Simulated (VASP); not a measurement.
# LiVPO5 (Pnma) in VASP: electric field gradients with PBEsol+U

Aim: the electric field gradients of LiVPO5 with PBEsol+U.

All numbers are computed with VASP 6.6.1; they aren't measurements. Logs are shortened: lines on timing, memory, paths and dates and some standing lists are left out, and cuts for length are marked.

## 1. The cell of the first run

The structure is orthorhombic, space group Pnma (No. 62). Conventional cell: a = 7.554 Å, b = 6.368 Å, c = 7.294 Å, α = 90.00°, β = 90.00°, γ = 90.00°. V (site symmetry m) has 5 O at 1.65 to 2.04 Å within 2.2 Å. Within 2.0 Å of P (site symmetry m) lie 4 O at 1.53 to 1.56 Å. Within 2.2 Å of O (site symmetry m) lie 1 V at 1.65 Å and 2 Li at 2.14 Å. Within 2.1 Å of O (site symmetry m) lie 1 P at 1.56 Å and 1 V at 2.04 Å. O (site symmetry 1) has 1 P at 1.55 Å and 1 V at 1.99 Å within 2.1 Å. O (site symmetry m) has 1 P at 1.53 Å and 1 V at 1.90 Å within 2.0 Å. Li (site symmetry -1) has 6 O at 2.11 to 2.22 Å within 2.8 Å.

## 2. Electric field gradients, PBEsol+U, collinear spin, ferromagnetic start

INCAR

```
PREC = Accurate
ENCUT = 520
EDIFF = 1E-8
ISMEAR = -1
SIGMA = 0.02
LREAL = Auto
LASPH = True
NELM = 150
ALGO = Normal
ISIF = 2
LWAVE = False
LCHARG = False
ISPIN = 2
MAGMOM = 1 1 1 1 0 0 0 0 0 0 0 0 0 0 0 0 0 0 0 0 0 0 0 0 0 0 0 0 0 0 0 0
LORBIT = 11
LMAXMIX = 4
LDAU = True
LDAUTYPE = 2
LDAUL = 2 -1 -1 -1
LDAUU = 1.75 0 0 0
LDAUJ = 0 0 0 0
LDAUPRINT = 1
GGA = PS
LEFG = True
NBANDS = 128
KPAR = 4
```

KPOINTS

```
regular mesh
0
Gamma
  3 3 3
```

POSCAR

```
LiVPO5
1.0
    7.5539790000      0.0000000000      0.0000000000
    0.0000000000      6.3679290000      0.0000000000
    0.0000000000      0.0000000000      7.2944220000
V P O Li
4 4 20 4
Direct
    0.8267424225      0.7500000000      0.7175718086
    0.3267424225      0.7500000000      0.7824281914
    0.1732575775      0.2500000000      0.2824281914
    0.6732575775      0.2500000000      0.2175718086
    0.6273429102      0.7500000000      0.1205709159
    0.1273429102      0.7500000000      0.3794290841
    0.3726570898      0.2500000000      0.8794290841
    0.8726570898      0.2500000000      0.6205709159
    0.6161446575      0.7500000000      0.6560505974
    0.1161446575      0.7500000000      0.8439494026
    0.3838553425      0.2500000000      0.3439494026
    0.8838553425      0.2500000000      0.1560505974
    0.7954152757      0.7500000000      0.9953848098
    0.2954152757      0.7500000000      0.5046151902
    0.2045847243      0.2500000000      0.0046151902
    0.7045847243      0.2500000000      0.4953848098
    0.1305859381      0.5555884160      0.2507619757
    0.6305859381      0.9444115840      0.2492380243
    0.8694140619      0.0555884160      0.7492380243
    0.3694140619      0.4444115840      0.7507619757
    0.8694140619      0.4444115840      0.7492380243
    0.3694140619      0.0555884160      0.7507619757
    0.1305859381      0.9444115840      0.2507619757
    0.6305859381      0.5555884160      0.2492380243
    0.9579622141      0.7500000000      0.4946511557
    0.4579622141      0.7500000000      0.0053488443
    0.0420377859      0.2500000000      0.5053488443
    0.5420377859      0.2500000000      0.9946511557
    0.0000000000      0.0000000000      0.0000000000
    0.5000000000      0.5000000000      0.5000000000
    0.0000000000      0.5000000000      0.0000000000
    0.5000000000      0.0000000000      0.5000000000
```

Potentials or basis: VASP PAW PBE potentials, release 64 (V_sv, P, O, Li_sv).

Run with:

```bash
$ cat potpaw_PBE.64/V_sv/POTCAR potpaw_PBE.64/P/POTCAR potpaw_PBE.64/O/POTCAR potpaw_PBE.64/Li_sv/POTCAR > POTCAR
$ mpirun -np 4 vasp_std > vasp.out
```

OUTCAR:

```text
PREC = Accurate
   ENCUT = 520
   EDIFF = 1E-8
   ISMEAR = -1
   LREAL = Auto
   LASPH = True
   NELM = 150
   ISIF = 2
   ISPIN = 2
   LORBIT = 11
   GGA = PS

 ion  position               nearest neighbor table
   1  0.827  0.750  0.718-   9 1.65  25 1.90  21 1.99  19 1.99  13 2.04  10 2.37
   2  0.327  0.750  0.782-  10 1.65  26 1.90  22 1.99  20 1.99  14 2.04   9 2.37
   3  0.173  0.250  0.282-  11 1.65  27 1.90  23 1.99  17 1.99  15 2.04  12 2.37
   4  0.673  0.250  0.218-  12 1.65  28 1.90  24 1.99  18 1.99  16 2.04  11 2.37
   5  0.627  0.750  0.121-  26 1.53  24 1.55  18 1.55  13 1.56
   6  0.127  0.750  0.379-  25 1.53  23 1.55  17 1.55  14 1.56
   7  0.373  0.250  0.879-  28 1.53  22 1.55  20 1.55  15 1.56
   8  0.873  0.250  0.621-  27 1.53  21 1.55  19 1.55  16 1.56
   9  0.616  0.750  0.656-   1 1.65  30 2.14  32 2.14   2 2.37
  10  0.116  0.750  0.844-   2 1.65  29 2.14  31 2.14   1 2.37
  11  0.384  0.250  0.344-   3 1.65  30 2.14  32 2.14   4 2.37
  12  0.884  0.250  0.156-   4 1.65  29 2.14  31 2.14   3 2.37
  13  0.795  0.750  0.995-   5 1.56   1 2.04  29 2.22  31 2.22
  14  0.295  0.750  0.505-   6 1.56   2 2.04  30 2.22  32 2.22
  15  0.205  0.250  0.005-   7 1.56   3 2.04  29 2.22  31 2.22
  16  0.705  0.250  0.495-   8 1.56   4 2.04  30 2.22  32 2.22
  17  0.131  0.556  0.251-   6 1.55   3 1.99  31 2.11
  18  0.631  0.944  0.249-   5 1.55   4 1.99  32 2.11
  19  0.869  0.056  0.749-   8 1.55   1 1.99  29 2.11
  20  0.369  0.444  0.751-   7 1.55   2 1.99  30 2.11
  21  0.869  0.444  0.749-   8 1.55   1 1.99  31 2.11
  22  0.369  0.056  0.751-   7 1.55   2 1.99  32 2.11
  23  0.131  0.944  0.251-   6 1.55   3 1.99  29 2.11
  24  0.631  0.556  0.249-   5 1.55   4 1.99  30 2.11
  25  0.958  0.750  0.495-   6 1.53   1 1.90
  26  0.458  0.750  0.005-   5 1.53   2 1.90
  27  0.042  0.250  0.505-   8 1.53   3 1.90
  28  0.542  0.250  0.995-   7 1.53   4 1.90
  29  0.000  0.000  0.000-  19 2.11  23 2.11  10 2.14  12 2.14  13 2.22  15 2.22
  30  0.500  0.500  0.500-  20 2.11  24 2.11   9 2.14  11 2.14  14 2.22  16 2.22
  31  0.000  0.500  0.000-  17 2.11  21 2.11  10 2.14  12 2.14  13 2.22  15 2.22
  32  0.500  0.000  0.500-  18 2.11  22 2.11   9 2.14  11 2.14  14 2.22  16 2.22

  LATTYP: Found a simple orthorhombic cell.
 ALAT       =     6.3679290000
 B/A-ratio  =     1.1454936134
 C/A-ratio  =     1.1862536470

  Lattice vectors:

 A1 = (   0.0000000000,   6.3679290000,   0.0000000000)
 A2 = (   0.0000000000,   0.0000000000,   7.2944220000)
 A3 = (   7.5539790000,   0.0000000000,   0.0000000000)

Analysis of symmetry for initial positions (statically):
=====================================================================
 Subroutine PRICEL returns:
 Original cell was already a primitive cell.

 Routine SETGRP: Setting up the symmetry group for a
 simple orthorhombic supercell.

 Subroutine GETGRP returns: Found  8 space group operations
 (whereof  2 operations were pure point group operations)
 out of a pool of  8 trial point group operations.

The static configuration has the point symmetry S_2 .
 The point group associated with its full space group is D_2h.

Analysis of symmetry for dynamics (positions and initial velocities):
=====================================================================
 Subroutine PRICEL returns:
 Original cell was already a primitive cell.

 Routine SETGRP: Setting up the symmetry group for a
 simple orthorhombic supercell.

 Subroutine GETGRP returns: Found  8 space group operations
 (whereof  2 operations were pure point group operations)
 out of a pool of  8 trial point group operations.

The dynamic configuration has the point symmetry S_2 .
 The point group associated with its full space group is D_2h.

Analysis of structural, dynamic, and magnetic symmetry:
=====================================================================
 Subroutine PRICEL returns:
 Original cell was already a primitive cell.

 Routine SETGRP: Setting up the symmetry group for a
 simple orthorhombic supercell.

 Subroutine GETGRP returns: Found  8 space group operations
 (whereof  2 operations were pure point group operations)
 out of a pool of  8 trial point group operations.

The overall configuration has the point symmetry S_2 .
 The point group associated with its full space group is D_2h.

 Subroutine INISYM returns: Found  8 space group operations
 (whereof  2 operations are pure point group operations),
[... 324 lines left out ...]
 val. band max:        3.6717645693   @ k =   0.0000   0.0000   0.0000
 cond. band min:       4.8063308623   @ k =   0.0000   0.0000   0.0000
 fundamental gap:      1.1345662930
 Fermi energy:         4.1240770154

 spin component 1

 k-point     1 :       0.0000    0.0000    0.0000
  band No.  band energies     occupation
      1     -61.9687      1.00000
      2     -61.9687      1.00000
      3     -61.9680      1.00000
      4     -61.9680      1.00000
      5     -40.2055      1.00000
      6     -40.2054      1.00000
[... 925 lines left out ...]
    113       6.4569      0.00000
    114       6.5113      0.00000
 Fermi energy:         4.1240770154

 spin component 2

 k-point     1 :       0.0000    0.0000    0.0000
  band No.  band energies     occupation
      1     -60.9507      1.00000
      2     -60.9507      1.00000
      3     -60.9498      1.00000
      4     -60.9498      1.00000
      5     -40.2058      1.00000
      6     -40.2057      1.00000
[... 925 lines left out ...]
    113       6.9962      0.00000
    114       7.0454      0.00000
 [bands above 114 left out]

------------------------ aborting loop because EDIFF is reached ----------------------------------------

  FORCE on cell =-STRESS in cart. coord.  units (eV):
  Direction    XX          YY          ZZ          XY          YZ          ZX
  --------------------------------------------------------------------------------------
  -------------------------------------------------------------------------------------
  Total       -5.6974579    -10.0895264     -6.8777834      0.0000000      0.0000000      0.0000000
  in kB      -26.0151801    -46.0698178    -31.4046681      0.0000000      0.0000000      0.0000000
  external PRESSURE =     -34.4965553 kB  Pullay stress =       0.0000000 kB

 VOLUME and BASIS-vectors are now :
 -----------------------------------------------------------------------------
  energy-cutoff  :      520.00
  volume of cell :      350.89
      direct lattice vectors                 reciprocal lattice vectors
     7.553979000  0.000000000  0.000000000     0.132380564  0.000000000  0.000000000
     0.000000000  6.367929000  0.000000000     0.000000000  0.157036927  0.000000000
     0.000000000  0.000000000  7.294422000     0.000000000  0.000000000  0.137091054

 POSITION                                       TOTAL-FORCE (eV/Angst)
 -----------------------------------------------------------------------------------
      6.24519      4.77595      5.23427         0.479693      0.000000      0.187696
      2.46821      4.77595      5.70736         0.479693      0.000000     -0.187696
      1.30878      1.59198      2.06015        -0.479693      0.000000     -0.187696
      5.08577      1.59198      1.58706        -0.479693      0.000000      0.187696
      4.73894      4.77595      0.87950         0.026513      0.000000      0.029633
      0.96195      4.77595      2.76772         0.026513      0.000000     -0.029633
[... 24 lines left out ...]
      0.00000      3.18396      0.00000         0.000000      0.000000      0.000000
      3.77699      0.00000      3.64721         0.000000      0.000000      0.000000
 -----------------------------------------------------------------------------------
    total drift:                               -0.000000     -0.000000      0.000000

  FREE ENERGIE OF THE ION-ELECTRON SYSTEM (eV)
  ---------------------------------------------------
  free  energy   TOTEN  =      -244.0902372340 eV

  energy  without entropy=     -244.0902372339  energy(sigma->0) =     -244.09023723

 Electric field gradients (V/A^2)
---------------------------------------------------------------------
 ion       V_xx      V_yy      V_zz      V_xy      V_xz      V_yz
---------------------------------------------------------------------
   1      38.773   -26.568   -12.205    -0.000    28.843     0.000
   2      38.773   -26.568   -12.205    -0.000   -28.843     0.000
   3      38.773   -26.568   -12.205    -0.000    28.843     0.000
   4      38.773   -26.568   -12.205     0.000   -28.843     0.000
   5       4.567    -4.814     0.246     0.000    -4.705    -0.000
   6       4.567    -4.814     0.246    -0.000     4.705    -0.000
[... 24 lines left out ...]
  31      -0.019     0.185    -0.166    -0.233    -0.231    -0.448
  32      -0.019     0.185    -0.166     0.233     0.231    -0.448
---------------------------------------------------------------------

 Electric field gradients after diagonalization (V/A^2)
 (convention: |V_zz| > |V_xx| > |V_yy|)
----------------------------------------------------------------------
 ion       V_xx      V_yy      V_zz     asymmetry (V_yy - V_xx)/ V_zz
----------------------------------------------------------------------
   1     -26.568   -25.208    51.776       0.026
   2     -26.568   -25.208    51.776       0.026
   3     -26.568   -25.208    51.776       0.026
   4     -26.568   -25.208    51.776       0.026
   5      -4.814    -2.770     7.584       0.269
   6      -4.814    -2.770     7.584       0.269
[... 24 lines left out ...]
  31       0.500     0.140    -0.640       0.564
  32       0.500     0.140    -0.640       0.564
----------------------------------------------------------------------

           NMR quadrupolar parameters

 Cq : quadrupolar parameter    Cq=e*Q*V_zz/h
 eta: asymmetry parameters     (V_yy - V_xx)/ V_zz
 Q  : nuclear electric quadrupole moment in mb (millibarn)
----------------------------------------------------------------------
 ion       Cq(MHz)       eta       Q (mb)
----------------------------------------------------------------------
   1       0.125       0.026       1.000
   2       0.125       0.026       1.000
   3       0.125       0.026       1.000
   4       0.125       0.026       1.000
   5       0.018       0.269       1.000
   6       0.018       0.269       1.000
[... 24 lines left out ...]
  31      -0.002       0.564       1.000
  32      -0.002       0.564       1.000
----------------------------------------------------------------------

 total charge

# of ion       s       p       d       tot
------------------------------------------
    1        2.289   6.318   2.988  11.594
    2        2.289   6.318   2.988  11.594
    3        2.289   6.318   2.988  11.594
    4        2.289   6.318   2.988  11.594
    5        0.905   1.492   0.000   2.397
    6        0.905   1.492   0.000   2.397
[... 24 lines left out ...]
   31        2.010   0.042   0.000   2.051
   32        2.010   0.042   0.000   2.051
--------------------------------------------------
tot         52.038 102.581  11.951 166.569

 magnetization (x)

# of ion       s       p       d       tot
------------------------------------------
    1        0.007   0.006   0.995   1.007
    2        0.007   0.006   0.995   1.007
    3        0.007   0.006   0.995   1.007
    4        0.007   0.006   0.995   1.007
    5        0.002   0.004   0.000   0.006
    6        0.002   0.004   0.000   0.006
[... 24 lines left out ...]
   31        0.000  -0.000   0.000  -0.000
   32        0.000  -0.000   0.000  -0.000
--------------------------------------------------
tot          0.025  -0.212   3.979   3.792
```

Wall time 6.7 min (4 MPI ranks of Intel Xeon Platinum 8375C at 2.90GHz (Ice Lake), shared host); peak memory 0.77 GiB.

Results:

- Free energy: -244.0902 eV
- Largest force: 0.515 eV/Å
- Band gap on the k mesh: 1.13 eV, direct
- Net moment: 4.00 μB per cell
- Site moments: V +1.01; P +0.01; O -0.07, +0.00, -0.00, +0.01; Li -0.00 μB
- Valence electrons inside the program's atomic spheres: V 11.59; P 2.40; O 5.01, 5.13, 5.14, 5.16; Li 2.05

Forces in eV/Å, atoms in the order of the input:
```
V    0.480  0.000  0.188
V    0.480  0.000 -0.188
V   -0.480  0.000 -0.188
V   -0.480  0.000  0.188
P    0.027  0.000  0.030
P    0.027  0.000 -0.030
P   -0.027  0.000 -0.030
P   -0.027  0.000  0.030
O   -0.441  0.000 -0.111
O   -0.441  0.000  0.111
O    0.441  0.000  0.111
O    0.441  0.000 -0.111
O    0.000  0.000 -0.009
O    0.000  0.000  0.009
O    0.000  0.000  0.009
O    0.000  0.000 -0.009
O    0.006 -0.013 -0.001
O    0.006  0.013  0.001
O   -0.006 -0.013  0.001
O   -0.006  0.013 -0.001
O   -0.006  0.013  0.001
O   -0.006 -0.013 -0.001
O    0.006  0.013 -0.001
O    0.006 -0.013  0.001
O   -0.024  0.000  0.005
O   -0.024  0.000 -0.005
O    0.024  0.000 -0.005
O    0.024  0.000  0.005
Li   0.000  0.000  0.000
Li   0.000  0.000  0.000
Li   0.000  0.000  0.000
Li   0.000  0.000  0.000
```

Electric field gradients, principal values (V/Å²):
| atom | least | middle | greatest (by size) |
| --- | --- | --- | --- |
| 1 V | -25.208 | -26.568 | 51.776 |
| 2 V | -25.208 | -26.568 | 51.776 |
| 3 V | -25.208 | -26.568 | 51.776 |
| 4 V | -25.208 | -26.568 | 51.776 |
| 5 P | -2.770 | -4.814 | 7.584 |
| 6 P | -2.770 | -4.814 | 7.584 |
| 7 P | -2.770 | -4.814 | 7.584 |
| 8 P | -2.770 | -4.814 | 7.584 |
| 9 O | -3.918 | -4.902 | 8.820 |
| 10 O | -3.918 | -4.902 | 8.820 |
| 11 O | -3.918 | -4.902 | 8.820 |
| 12 O | -3.918 | -4.902 | 8.820 |
| 13 O | -31.997 | -65.342 | 97.339 |
| 14 O | -31.997 | -65.342 | 97.339 |
| 15 O | -31.997 | -65.342 | 97.339 |
| 16 O | -31.997 | -65.342 | 97.339 |
| 17 O | -31.260 | -64.920 | 96.180 |
| 18 O | -31.260 | -64.920 | 96.180 |
| 19 O | -31.260 | -64.920 | 96.180 |
| 20 O | -31.260 | -64.920 | 96.180 |
| 21 O | -31.260 | -64.920 | 96.180 |
| 22 O | -31.260 | -64.920 | 96.180 |
| 23 O | -31.260 | -64.920 | 96.180 |
| 24 O | -31.260 | -64.920 | 96.180 |
| 25 O | -35.194 | -65.458 | 100.653 |
| 26 O | -35.194 | -65.458 | 100.653 |
| 27 O | -35.194 | -65.458 | 100.653 |
| 28 O | -35.194 | -65.458 | 100.653 |
| 29 Li | 0.140 | 0.500 | -0.640 |
| 30 Li | 0.140 | 0.500 | -0.640 |
| 31 Li | 0.140 | 0.500 | -0.640 |
| 32 Li | 0.140 | 0.500 | -0.640 |

Eigenvalues of the final occupation matrices:
```
    site  spin  trace               eigenvalues
site 1 d     1   2.01  0.22 0.22 0.25 0.39 0.93
site 1 d     2   1.01  0.07 0.18 0.18 0.23 0.36
site 2 d     1   2.01  0.22 0.22 0.25 0.39 0.93
site 2 d     2   1.01  0.07 0.18 0.18 0.23 0.36
site 3 d     1   2.01  0.22 0.22 0.25 0.39 0.93
site 3 d     2   1.01  0.07 0.18 0.18 0.23 0.36
site 4 d     1   2.01  0.22 0.22 0.25 0.39 0.93
site 4 d     2   1.01  0.07 0.18 0.18 0.23 0.36
```

Caveat: the cutoff is under 1.25 times the usual one of these potentials, so pressure, stress and relaxed cells hold a basis-set (Pulay) error; without QUAD_EFG the Cq values of the log hold for a quadrupole moment of 1 mb, not for the nuclei; the PAW data sets were made with another functional, which shifts forces and pressure a little. A k mesh can miss the band edges.
